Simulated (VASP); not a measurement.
# TiRe (Cmmm) in VASP: single point with r2SCAN

Aim: the single point of TiRe with r2SCAN.

Program: VASP 6.6.1. These are calculated values, not measurements. Logs are shortened: lines on timing, memory, paths and dates and some standing lists are left out, and cuts for length are marked.

## 1. The cell of the first run

It takes space group Cmmm (No. 65, orthorhombic). Conventional cell: a = 4.327 Å, b = 4.492 Å, c = 3.118 Å, α = 90.00°, β = 90.00°, γ = 90.00°. Within 3.5 Å of Ti (site symmetry mmm) lie 8 Re at 2.67 to 2.73 Å and 6 Ti at 3.12 Å. Within 3.5 Å of Re (site symmetry mmm) lie 8 Ti at 2.67 to 2.73 Å and 6 Re at 3.12 Å.

## 2. Single point, r2SCAN (strain +0.0375 x Voigt [0, 0, 0, 0, 1, 0])

Contents of POSCAR:

```
TiRe
1.0
    3.1180000000      0.0000000000      0.0584625000
    0.0000000000      3.1180000000      0.0000000000
    0.0584625000      0.0000000000      3.1180000000
Ti Re
1 1
Direct
    0.5000000000      0.5000000000      0.5000000000
    0.0000000000      0.0000000000      0.0000000000
```

Contents of INCAR.step1:

```
SYSTEM = TiRe
  ALGO = Normal
  EDIFF = 1E-4
  ENCUT = 520
  GGA = PE
  ISMEAR = 0
  LASPH = .TRUE.
  LCHARG = .FALSE.
  LREAL = .FALSE.
  LWAVE = .TRUE.
  NBANDS = 16
  NELM = 60
  PREC = Accurate
  SIGMA = 0.15
```

Contents of INCAR.step2:

```
SYSTEM = TiRe
  ALGO = Normal
  EDIFF = 1E-7
  ENCUT = 520
  ISIF = 2
  ISMEAR = 0
  ISTART = 1
  LASPH = .TRUE.
  LCHARG = .TRUE.
  LELF = .TRUE.
  LMIXTAU = .TRUE.
  LREAL = .FALSE.
  LVHAR = .TRUE.
  LWAVE = .FALSE.
  METAGGA = R2SCAN
  NBANDS = 16
  NELM = 60
  PREC = Accurate
  SIGMA = 0.15
```

Contents of KPOINTS:

```
k-points
0
G
  16 16 16
  0 0 0
```

Potentials or basis: VASP PAW PBE potentials, release 64 (Ti_sv, Re).

Run with:

```bash
> cat potpaw_PBE.64/Ti_sv/POTCAR potpaw_PBE.64/Re/POTCAR > POTCAR
> cp INCAR.step1 INCAR
> mpirun -np 1 vasp_std > vasp.out
> cp INCAR.step2 INCAR
> mpirun -np 1 vasp_std > vasp.out
```

OUTCAR:

```text
SYSTEM = TiRe
   EDIFF = 1E-7
   ENCUT = 520
   ISIF = 2
   ISMEAR = 0
   ISTART = 1
   LASPH = .TRUE.
   LREAL = .FALSE.
   METAGGA = R2SCAN
   NELM = 60
   PREC = Accurate

 ion  position               nearest neighbor table
   1  0.500  0.500  0.500-   2 2.67   2 2.67   2 2.67   2 2.67   2 2.73   2 2.73   2 2.73   2 2.73

   2  0.000  0.000  0.000-   1 2.67   1 2.67   1 2.67   1 2.67   1 2.73   1 2.73   1 2.73   1 2.73

  LATTYP: Found a base centered orthorhombic cell.
 ALAT       =     4.3268394271
 B/A-ratio  =     1.0382165605
 C/A-ratio  =     0.7206183757

  Lattice vectors:

 A1 = (  -3.1180000000,   0.0000000000,  -0.0584625000)
 A2 = (   0.0584625000,   0.0000000000,   3.1180000000)
 A3 = (   0.0000000000,   3.1180000000,   0.0000000000)

Analysis of symmetry for initial positions (statically):
=====================================================================
 Subroutine PRICEL returns:
 Original cell was already a primitive cell.

 Routine SETGRP: Setting up the symmetry group for a
 base centered orthorhombic supercell.

 Subroutine GETGRP returns: Found  8 space group operations
 (whereof  8 operations were pure point group operations)
 out of a pool of  8 trial point group operations.

The static configuration has the point symmetry D_2h.

Analysis of symmetry for dynamics (positions and initial velocities):
=====================================================================
 Subroutine PRICEL returns:
 Original cell was already a primitive cell.

 Routine SETGRP: Setting up the symmetry group for a
 base centered orthorhombic supercell.

 Subroutine GETGRP returns: Found  8 space group operations
 (whereof  8 operations were pure point group operations)
 out of a pool of  8 trial point group operations.

The dynamic configuration has the point symmetry D_2h.

 Subroutine INISYM returns: Found  8 space group operations
 (whereof  8 operations are pure point group operations),
 and found     1 'primitive' translations

----------------------------------------------------------------------------------------

                                     Primitive cell

  volume of cell :      30.3023

  direct lattice vectors                    reciprocal lattice vectors
     3.118000000  0.000000000  0.058462500     0.320831201  0.000000000 -0.006015585
     0.000000000  3.118000000  0.000000000     0.000000000  0.320718409  0.000000000
[... 79 lines left out ...]
   ISPIN  =      1    spin polarized calculation?
   LNONCOLLINEAR =      F non collinear calculations
   LSORBIT =      F    spin-orbit coupling
   LASPH  =      T    aspherical Exc in radial PAW
   ENCUT  =  520.0 eV  38.22 Ry    6.18 a.u.   5.80  5.80  5.80*2*pi/ulx,y,z
   NELM   =     60;   NELMIN=  2; NELMDL=  0     # of ELM steps
   EDIFF  = 0.1E-06   stopping-criterion for ELM
   LREAL  =      F    real-space projection
   EDIFFG = 0.1E-05   stopping-criterion for IOM
   NSW    =      0    number of steps for IOM
   IBRION =     -1    ionic relax: 0-MD 1-quasi-New 2-CG
   NFREE  =      0    steps in history (QN), initial steepest desc. (CG)
   ISIF   =      2    stress and relaxation
   ISYM   =      2    0-nonsym 1-usesym 2-fastsym
   POTIM  = 0.5000    time-step for ionic-motion
   TEBEG  =    0.0;   TEEND  =   0.0 temperature during run
   PSTRESS=    0.0 pullay stress
   NELECT =      19.0000    total number of electrons
   NUPDOWN=      -1.0000    fix difference up-down
   EMIN   =  10.00;   EMAX   =-10.00  energy-range for DOS
   EFERMI =   0.00;   METHOD = LEGACY
   ISMEAR =     0;   SIGMA  =   0.15  broadening in eV -4-tet -1-fermi 0-gaus
   EFERMI_NEDOS =   21; number of points for ismear=-14 and -15
   IALGO  =     38    algorithm
   IMIX   =      4    mixing-type and parameters
     AMIX     =   0.40;   BMIX     =  1.00
     AMIX_MAG =   1.60;   BMIX_MAG =  1.00
  volume/ion in A,a.u.               =      15.15       102.25
  Fermi-wavevector in a.u.,A,eV,Ry     =   1.401202  2.647888 26.713240  1.963368
  Thomas-Fermi vector in A             =   2.524087
   LORBIT       =      0    0 simple, 1 ext, 2 COOP (PROOUT), +10 PAW based schemes
   METAGGA = R2SCAN    functional components
   LHFCALC =     F    Hartree Fock is set to
   AEXX    =    0.0000 exact exchange contribution
   IVDW    =     0    specifies the selected vdW correction
   LEPSILON=     F    determine dielectric tensor
   LRPA    =     F    only Hartree local field effects (RPA)
 non-spin polarized calculation
 Gauss-broadening in eV      SIGMA  =   0.15
  energy-cutoff  :      520.00
  volume of cell :       30.30
 maximum number of plane-waves:       836
   NGX = 11   NGY = 11   NGZ = 11

 number of electron      19.0000000 magnetization

 Free energy of the ion-electron system (eV)
  ---------------------------------------------------
  ext. energy  EPLUGINS =         0.00000000
  ---------------------------------------------------
  free energy    TOTEN  =       -66.29515567 eV

  energy without entropy =      -66.27814758  energy(sigma->0) =      -66.28665163

 E-fermi :   8.0172     XC(G=0): -13.9860

 val. band max:        8.0168702020   @ k =   0.4375   0.1875   0.4375
 cond. band min:       8.0195060514   @ k =  -0.3125   0.0625   0.1875
 fundamental gap:      0.0026358494
 Fermi energy:         8.0171704550

 k-point     1 :       0.0000    0.0000    0.0000
  band No.  band energies     occupation
      1     -50.3642      2.00000
      2     -25.4925      2.00000
      3     -25.4918      2.00000
      4     -25.4897      2.00000
      5       0.0044      2.00000
      6       3.7664      2.00000
[... 433 lines left out ...]
      3     -25.5185      2.00000
      4     -25.4855      2.00000
      5       2.1604      2.00000
      6       4.8567      2.00000
[... 8 lines left out ...]
     15      12.5032      0.00000
     16      14.4653      0.00000

 [... further k-points ...]
[... 5 lines left out ...]
  --------------------------------------------------------------------------------------
  -------------------------------------------------------------------------------------
  Total       -0.4547875     -0.4885422     -0.4547875      0.0000000      0.0000000     -0.4621970
  in kB      -24.0460325    -25.8307542    -24.0460325      0.0000000      0.0000000    -24.4377979
  external PRESSURE =     -24.6409398 kB  Pullay stress =       0.0000000 kB

 VOLUME and BASIS-vectors are now :
 -----------------------------------------------------------------------------
  energy-cutoff  :      520.00
  volume of cell :       30.30
      direct lattice vectors                 reciprocal lattice vectors
     3.118000000  0.000000000  0.058462500     0.320831201  0.000000000 -0.006015585
     0.000000000  3.118000000  0.000000000     0.000000000  0.320718409  0.000000000
     0.058462500  0.000000000  3.118000000    -0.006015585  0.000000000  0.320831201

 POSITION                                       TOTAL-FORCE (eV/Angst)
 -----------------------------------------------------------------------------------
      1.58823      1.55900      1.58823         0.000000      0.000000      0.000000
      0.00000      0.00000      0.00000        -0.000000      0.000000      0.000000
 -----------------------------------------------------------------------------------
    total drift:                                0.000000      0.000000     -0.000000

  FREE ENERGIE OF THE ION-ELECTRON SYSTEM (eV)
  ---------------------------------------------------
  free  energy   TOTEN  =       -66.2951556707 eV

  energy  without entropy=      -66.2781475839  energy(sigma->0) =      -66.28665163
```

OUTCAR.step1:

```text
SYSTEM = TiRe
   EDIFF = 1E-4
   ENCUT = 520
   GGA = PE
   ISMEAR = 0
   LASPH = .TRUE.
   LREAL = .FALSE.
[... 679 lines left out ...]
      1.58823      1.55900      1.58823        -0.000000      0.000000      0.000000
      0.00000      0.00000      0.00000         0.000000      0.000000      0.000000
 -----------------------------------------------------------------------------------
    total drift:                                0.000000      0.000000     -0.000000

  FREE ENERGIE OF THE ION-ELECTRON SYSTEM (eV)
  ---------------------------------------------------
  free  energy   TOTEN  =       -21.0436512309 eV

  energy  without entropy=      -21.0263273050  energy(sigma->0) =      -21.03498927
```

OSZICAR.step1:

```text
N       E                     dE             d eps       ncg     rms          rms(c)
DAV:   1     0.125898061888E+03    0.12590E+03   -0.99977E+03 31576   0.148E+03
DAV:   2    -0.129148141081E+02   -0.13881E+03   -0.13440E+03 33800   0.523E+02
DAV:   3    -0.218766655837E+02   -0.89619E+01   -0.88718E+01 32800   0.883E+01
DAV:   4    -0.227408991101E+02   -0.86423E+00   -0.85993E+00 29376   0.177E+01
DAV:   5    -0.228234979063E+02   -0.82599E-01   -0.82547E-01 32880   0.597E+00    0.264E+01
DAV:   6    -0.216678227384E+02    0.11557E+01   -0.80114E+00 35128   0.306E+01    0.141E+01
DAV:   7    -0.213834015515E+02    0.28442E+00   -0.54835E+00 39840   0.343E+01    0.469E+00
DAV:   8    -0.210431359571E+02    0.34027E+00   -0.12541E+00 36736   0.123E+01    0.127E+00
DAV:   9    -0.210444155881E+02   -0.12796E-02   -0.57877E-02 32928   0.332E+00    0.831E-01
DAV:  10    -0.210435949031E+02    0.82069E-03   -0.78940E-03 34448   0.114E+00    0.108E-01
DAV:  11    -0.210438339036E+02   -0.23900E-03   -0.93281E-04 28584   0.346E-01    0.114E-01
DAV:  12    -0.210436496695E+02    0.18423E-03   -0.44516E-04 21056   0.225E-01    0.396E-02
DAV:  13    -0.210436512309E+02   -0.15614E-05   -0.25537E-05 11240   0.194E-01
   1 F= -.21043651E+02 E0= -.21034989E+02  d E =-.173239E-01
```

Wall time 9.9 min (1 thread of Intel Xeon Platinum 8488C (Sapphire Rapids), shared host); peak memory 0.44 GiB.

What came out:

* Free energy: -66.2952 eV
* Pressure: -2.5 GPa
* Band gap on the k mesh: zero (an odd number of electrons rules out a gap without spin polarisation)

Caveat: the cell differs from its parent crystal (strain +0.0375 x Voigt [0, 0, 0, 0, 1, 0]); the PAW data sets were made with another functional, which shifts forces and pressure a little; spin-orbit coupling is left out, which moves the levels of the heavy elements.
